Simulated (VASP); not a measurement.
# Zr2Ir (I4/mcm) in VASP: single point with PBEsol

Aim: the single point of Zr2Ir with PBEsol.

Program: VASP 6.6.1. These are calculated values, not measurements. Logs are shortened: lines on timing, memory, paths and dates and some standing lists are left out, and cuts for length are marked.

### 1 The cell of the first run

The structure is tetragonal, space group I4/mcm (No. 140). Conventional cell: a = 6.461 Å, b = 6.461 Å, c = 5.649 Å, α = 90.00°, β = 90.00°, γ = 90.00°. Zr (site symmetry m2m) has 4 Ir at 2.79 Å and 11 Zr at 3.09 to 3.57 Å within 3.7 Å. Ir (site symmetry 422) has 8 Zr at 2.79 Å and 2 Ir at 2.82 Å within 3.7 Å.

### 2 Single point, PBEsol

Input file POSCAR:

```
Zr2Ir
1.0
   -3.2306412552      3.2306412552      2.8246613207
    3.2306412552     -3.2306412552      2.8246613207
    3.2306412552      3.2306412552     -2.8246613207
Zr Ir
4 2
Direct
    0.6691524689      0.1691524689      0.8383049377
    0.3308475311      0.8308475311      0.1616950623
    0.8308475311      0.6691524689      0.5000000000
    0.1691524689      0.3308475311      0.5000000000
    0.7500000000      0.7500000000      0.0000000000
    0.2500000000      0.2500000000      0.0000000000
```

Input file INCAR.step1:

```
SYSTEM = Zr2Ir
ALGO = Fast ; EDIFF = 1E-7
ENCUT = 520 ; GGA = PS
ISIF = 2 ; ISMEAR = 0
LASPH = .TRUE. ; LCHARG = .TRUE.
LMAXMIX = 4 ; LREAL = .FALSE.
LWAVE = .FALSE. ; NBANDS = 42
NELM = 100 ; PREC = Accurate
SIGMA = 0.1
```

Input file KPOINTS.step1:

```
k-points
0
G
  8 8 8
  0 0 0
```

Input file INCAR.step2:

```
SYSTEM = Zr2Ir
ALGO = Fast ; EDIFF = 1E-7
ENCUT = 520 ; GGA = PS
ICHARG = 11 ; ISIF = 2
ISMEAR = -5 ; LASPH = .TRUE.
LCHARG = .FALSE. ; LMAXMIX = 4
LORBIT = 10 ; LREAL = .FALSE.
LWAVE = .FALSE. ; NEDOS = 1001
NELM = 100 ; PREC = Accurate
SIGMA = 0.1
```

Input file KPOINTS.step2:

```
k-points
0
G
  12 12 12
  0 0 0
```

Potentials or basis: VASP PAW PBE potentials, release 64 (Zr_sv, Ir).

Run with:

```sh
> cat potpaw_PBE.64/Zr_sv/POTCAR potpaw_PBE.64/Ir/POTCAR > POTCAR
> cp INCAR.step1 INCAR
> cp KPOINTS.step1 KPOINTS
> mpirun -np 1 vasp_std > vasp.out
> cp INCAR.step2 INCAR
> cp KPOINTS.step2 KPOINTS
> mpirun -np 1 vasp_std > vasp.out
```

OUTCAR:

```text
SYSTEM = Zr2Ir
   EDIFF = 1E-7
   ENCUT = 520
   GGA = PS
   ICHARG = 11
   ISIF = 2
   ISMEAR = -5
   LASPH = .TRUE.
   LORBIT = 10
   LREAL = .FALSE.
   NELM = 100
   PREC = Accurate

 ion  position               nearest neighbor table
   1  0.669  0.169  0.838-   6 2.79   5 2.79   5 2.79   6 2.79   2 3.09   2 3.19   2 3.19   3 3.40
                             4 3.40   3 3.40   4 3.40   4 3.57   3 3.57   3 3.57   4 3.57
   2  0.331  0.831  0.162-   6 2.79   5 2.79   5 2.79   6 2.79   1 3.09   1 3.19   1 3.19   4 3.40
                             3 3.40   3 3.40   4 3.40   3 3.57   4 3.57   3 3.57   4 3.57
   3  0.831  0.669  0.500-   6 2.79   5 2.79   5 2.79   6 2.79   4 3.09   4 3.19   4 3.19   1 3.40
                             2 3.40   1 3.40   2 3.40   2 3.57   1 3.57   1 3.57   2 3.57
   4  0.169  0.331  0.500-   5 2.79   6 2.79   6 2.79   5 2.79   3 3.09   3 3.19   3 3.19   1 3.40
                             2 3.40   2 3.40   1 3.40   1 3.57   2 3.57   1 3.57   2 3.57
   5  0.750  0.750  0.000-   2 2.79   1 2.79   3 2.79   3 2.79   4 2.79   4 2.79   1 2.79   2 2.79
                             6 2.82   6 2.82
   6  0.250  0.250  0.000-   2 2.79   1 2.79   4 2.79   4 2.79   3 2.79   3 2.79   1 2.79   2 2.79
                             5 2.82   5 2.82

  LATTYP: Found a body centered tetragonal cell.
 ALAT       =     6.4612825104
 C/A-ratio  =     0.8743345663

  Lattice vectors:

 A1 = (  -3.2306412552,   3.2306412552,   2.8246613207)
 A2 = (   3.2306412552,  -3.2306412552,   2.8246613207)
 A3 = (   3.2306412552,   3.2306412552,  -2.8246613207)

Analysis of symmetry for initial positions (statically):
=====================================================================
 Subroutine PRICEL returns:
 Original cell was already a primitive cell.

 Routine SETGRP: Setting up the symmetry group for a
 body centered tetragonal supercell.

 Subroutine GETGRP returns: Found 16 space group operations
 (whereof  8 operations were pure point group operations)
 out of a pool of 16 trial point group operations.

The static configuration has the point symmetry C_4h.
 The point group associated with its full space group is D_4h.

Analysis of symmetry for dynamics (positions and initial velocities):
=====================================================================
 Subroutine PRICEL returns:
 Original cell was already a primitive cell.

 Routine SETGRP: Setting up the symmetry group for a
 body centered tetragonal supercell.

 Subroutine GETGRP returns: Found 16 space group operations
 (whereof  8 operations were pure point group operations)
 out of a pool of 16 trial point group operations.

The dynamic configuration has the point symmetry C_4h.
 The point group associated with its full space group is D_4h.

 Subroutine INISYM returns: Found 16 space group operations
 (whereof  8 operations are pure point group operations),
 and found     1 'primitive' translations

----------------------------------------------------------------------------------------

                                     Primitive cell

  volume of cell :     117.9244

  direct lattice vectors                    reciprocal lattice vectors
    -3.230641255  3.230641255  2.824661321     0.000000000  0.154768035  0.177012372
     3.230641255 -3.230641255  2.824661321     0.154768035  0.000000000  0.177012372
     3.230641255  3.230641255 -2.824661321     0.154768035  0.154768035  0.000000000

  length of vectors
     5.371480002  5.371480002  5.371480002     0.235130867  0.235130867  0.218875055

  position of ions in fractional coordinates (direct lattice)
     0.669152469  0.169152469  0.838304938
     0.330847531  0.830847531  0.161695062
     0.830847531  0.669152469  0.500000000
     0.169152469  0.330847531  0.500000000
     0.750000000  0.750000000  0.000000000
     0.250000000  0.250000000  0.000000000

  ion indices of the primitive-cell ions
   primitive index   ion index
                 1           1
                 2           2
                 3           3
                 4           4
                 5           5
                 6           6

----------------------------------------------------------------------------------------

 KPOINTS: k-points

Automatic generation of k-mesh.
 Grid dimensions read from file:
 generate k-points for:   12   12   12

 Generating k-lattice:

  Cartesian coordinates                     Fractional coordinates (reciprocal lattice)
     0.000000000  0.012897336  0.014751031     0.083333333  0.000000000 -0.000000000
     0.012897336  0.000000000  0.014751031     0.000000000  0.083333333 -0.000000000
     0.012897336  0.012897336  0.000000000     0.000000000  0.000000000  0.083333333

  Length of vectors
     0.019594239  0.019594239  0.018239588

  Shift w.r.t. Gamma in fractional coordinates (k-lattice)
     0.000000000  0.000000000  0.000000000

 TETIRR: Found   4117 inequivalent tetrahedra from    10368

 Subroutine IBZKPT returns following result:
 ===========================================

 Found    163 irreducible k-points:

 Following reciprocal coordinates:
            Coordinates               Weight
  0.000000  0.000000  0.000000      1.000000
  0.083333 -0.000000  0.000000      8.000000
  0.166667 -0.000000  0.000000      8.000000
  0.250000 -0.000000  0.000000      8.000000
  0.333333 -0.000000  0.000000      8.000000
  0.416667 -0.000000  0.000000      8.000000
[... 16 lines left out ...]
  0.500000  0.166667  0.000000     16.000000
 -0.416667  0.166667 -0.000000     16.000000
 [... further k-points ...]
   k-points           NKPTS =    163   k-points in BZ     NKDIM =    163   number of bands    NBANDS=     39
   number of dos      NEDOS =   1001   number of ions     NIONS =      6
   total plane-waves  NPLWV =  64000
   dimension x,y,z NGX =    40 NGY =   40 NGZ =   40
   dimension x,y,z NGXF=    80 NGYF=   80 NGZF=   80
   ions per type =               4   2
   NGX,Y,Z   is equivalent  to a cutoff of  12.38, 12.38, 12.38 a.u.
   NGXF,Y,Z  is equivalent  to a cutoff of  24.76, 24.76, 24.76 a.u.
 SYSTEM =  Zr2Ir
   PREC   = accura    normal or accurate (medium, high low for compatibility)
   ISTART =      0    job   : 0-new  1-cont  2-samecut
   ICHARG =     11    charge: 1-file 2-atom 10-const
   ISPIN  =      1    spin polarized calculation?
   LNONCOLLINEAR =      F non collinear calculations
   LSORBIT =      F    spin-orbit coupling
   LASPH  =      T    aspherical Exc in radial PAW
   ENCUT  =  520.0 eV  38.22 Ry    6.18 a.u.   9.99  9.99  9.99*2*pi/ulx,y,z
   NELM   =    100;   NELMIN=  2; NELMDL=  0     # of ELM steps
   EDIFF  = 0.1E-06   stopping-criterion for ELM
   LREAL  =      F    real-space projection
   EDIFFG = 0.1E-05   stopping-criterion for IOM
   NSW    =      0    number of steps for IOM
   IBRION =     -1    ionic relax: 0-MD 1-quasi-New 2-CG
   NFREE  =      0    steps in history (QN), initial steepest desc. (CG)
   ISIF   =      2    stress and relaxation
   ISYM   =      2    0-nonsym 1-usesym 2-fastsym
   POTIM  = 0.5000    time-step for ionic-motion
   TEBEG  =    0.0;   TEEND  =   0.0 temperature during run
   PSTRESS=    0.0 pullay stress
   NELECT =      66.0000    total number of electrons
   NUPDOWN=      -1.0000    fix difference up-down
   EMIN   =  10.00;   EMAX   =-10.00  energy-range for DOS
   EFERMI =   0.00;   METHOD = LEGACY
   ISMEAR =    -5;   SIGMA  =   0.10  broadening in eV -4-tet -1-fermi 0-gaus
   EFERMI_NEDOS =   21; number of points for ismear=-14 and -15
   IALGO  =     68    algorithm
   IMIX   =      4    mixing-type and parameters
     AMIX     =   0.40;   BMIX     =  1.00
     AMIX_MAG =   1.60;   BMIX_MAG =  1.00
  volume/ion in A,a.u.               =      19.65       132.63
  Fermi-wavevector in a.u.,A,eV,Ry     =   1.349133  2.549492 24.764789  1.820161
  Thomas-Fermi vector in A             =   2.476745
   LORBIT       =     10    0 simple, 1 ext, 2 COOP (PROOUT), +10 PAW based schemes
   GGA     = PS    functional components
   LHFCALC =     F    Hartree Fock is set to
   AEXX    =    0.0000 exact exchange contribution
   IVDW    =     0    specifies the selected vdW correction
   LEPSILON=     F    determine dielectric tensor
   LRPA    =     F    only Hartree local field effects (RPA)
 non-spin polarized calculation
 RMM-DIIS sequential band-by-band and
 Fermi weights with tetrahedron method with Bloechl corrections
  energy-cutoff  :      520.00
  volume of cell :      117.92
 maximum number of plane-waves:      3204

 number of electron      66.0000001 magnetization

 Free energy of the ion-electron system (eV)
  ---------------------------------------------------
  ext. energy  EPLUGINS =         0.00000000
  ---------------------------------------------------
  free energy    TOTEN  =       -60.02096529 eV

  energy without entropy =      -60.02096529  energy(sigma->0) =      -60.02096529

 E-fermi :   9.2813     XC(G=0): -12.0117

 val. band max:        9.3271504640   @ k =   0.4167   0.0833   0.0833
 cond. band min:       9.2258079279   @ k =  -0.4167   0.4167   0.4167
 fundamental gap:     -0.1013425360
 Fermi energy:         9.2813477186

 k-point     1 :       0.0000    0.0000    0.0000
  band No.  band energies     occupation
      1     -39.2907      2.00000
      2     -39.2179      2.00000
      3     -39.1670      2.00000
      4     -39.1670      2.00000
      5     -17.6329      2.00000
      6     -17.4798      2.00000
[... 31 lines left out ...]
     38      10.8575      0.00000
     39      10.9998      0.00000

 k-point     2 :       0.0833   -0.0000    0.0000
  band No.  band energies     occupation
      1     -39.2884      2.00000
      2     -39.2176      2.00000
      3     -39.1684      2.00000
      4     -39.1679      2.00000
      5     -17.6361      2.00000
      6     -17.4991      2.00000
[... 31 lines left out ...]
     38      10.8276      0.00000
     39      11.0285      0.00000

 k-point     3 :       0.1667   -0.0000    0.0000
  band No.  band energies     occupation
      1     -39.2818      2.00000
      2     -39.2168      2.00000
      3     -39.1725      2.00000
      4     -39.1706      2.00000
      5     -17.6435      2.00000
      6     -17.5385      2.00000
[... 31 lines left out ...]
     38      10.7244      0.00000
     39      11.1340      0.00000

 k-point     4 :       0.2500   -0.0000    0.0000
  band No.  band energies     occupation
      1     -39.2715      2.00000
      2     -39.2160      2.00000
      3     -39.1787      2.00000
      4     -39.1747      2.00000
      5     -17.6507      2.00000
      6     -17.5759      2.00000
[... 31 lines left out ...]
     38      10.5792      0.00000
     39      11.4737      0.00000
[... 754 lines left out ...]
     38      10.6990      0.00000
     39      11.1177      0.00000

 k-point    23 :       0.5000    0.1667    0.0000
  band No.  band energies     occupation
      1     -39.2440      2.00000
      2     -39.2204      2.00000
      3     -39.1945      2.00000
      4     -39.1802      2.00000
      5     -17.6437      2.00000
      6     -17.5953      2.00000
[... 31 lines left out ...]
     38      10.6071      0.00000
     39      11.1115      0.00000

 k-point    24 :      -0.4167    0.1667   -0.0000
  band No.  band energies     occupation
      1     -39.2569      2.00000
      2     -39.2184      2.00000
      3     -39.1892      2.00000
      4     -39.1750      2.00000
      5     -17.6195      2.00000
      6     -17.5974      2.00000
[... 31 lines left out ...]
     38      10.5259      0.00000
     39      11.2833      0.00000

 [... further k-points ...]
[... 5 lines left out ...]
  --------------------------------------------------------------------------------------
  -------------------------------------------------------------------------------------
  Total        0.0639796      0.0639796      0.2678082      0.0000000     -0.0000000      0.0000000
  in kB        0.8692569      0.8692569      3.6385685      0.0000000     -0.0000000      0.0000000
  external PRESSURE =       1.7923608 kB  Pullay stress =       0.0000000 kB

 VOLUME and BASIS-vectors are now :
 -----------------------------------------------------------------------------
  energy-cutoff  :      520.00
  volume of cell :      117.92
      direct lattice vectors                 reciprocal lattice vectors
    -3.230641255  3.230641255  2.824661321     0.000000000  0.154768035  0.177012372
     3.230641255 -3.230641255  2.824661321     0.154768035  0.000000000  0.177012372
     3.230641255  3.230641255 -2.824661321     0.154768035  0.154768035  0.000000000

 POSITION                                       TOTAL-FORCE (eV/Angst)
 -----------------------------------------------------------------------------------
      1.09294      4.32358      0.00000         0.027286      0.027286     -0.000000
      2.13770     -1.09294      2.82466        -0.027286     -0.027286      0.000000
      1.09294      2.13770      2.82466         0.027286     -0.027286      0.000000
      2.13770      1.09294      0.00000        -0.027286      0.027286      0.000000
      0.00000      0.00000      4.23699         0.000000      0.000000      0.000000
      0.00000      0.00000      1.41233        -0.000000      0.000000      0.000000
 -----------------------------------------------------------------------------------
    total drift:                                0.000000      0.000000     -0.000000

  FREE ENERGIE OF THE ION-ELECTRON SYSTEM (eV)
  ---------------------------------------------------
  free  energy   TOTEN  =       -60.0209652903 eV

  energy  without entropy=      -60.0209652903  energy(sigma->0) =      -60.02096529

 total charge

# of ion       s       p       d       tot
------------------------------------------
    1        2.223   5.981   1.620   9.824
    2        2.223   5.981   1.620   9.824
    3        2.223   5.981   1.620   9.824
    4        2.223   5.981   1.620   9.824
    5        0.814   0.614   7.101   8.529
    6        0.814   0.614   7.101   8.529
--------------------------------------------------
tot         10.519  25.153  20.683  56.354
```

Wall time 33 min (1 thread of Intel Xeon 6975P-C (Granite Rapids), shared host); peak memory 0.68 GiB.

Results:

```yaml
Valence_electrons_inside_the_program's_atomic_spheres: Zr 9.82; Ir 8.53
```

Caveat: the PAW data sets were made with another functional, which shifts forces and pressure a little; spin-orbit coupling is left out, which moves the levels of the heavy elements.
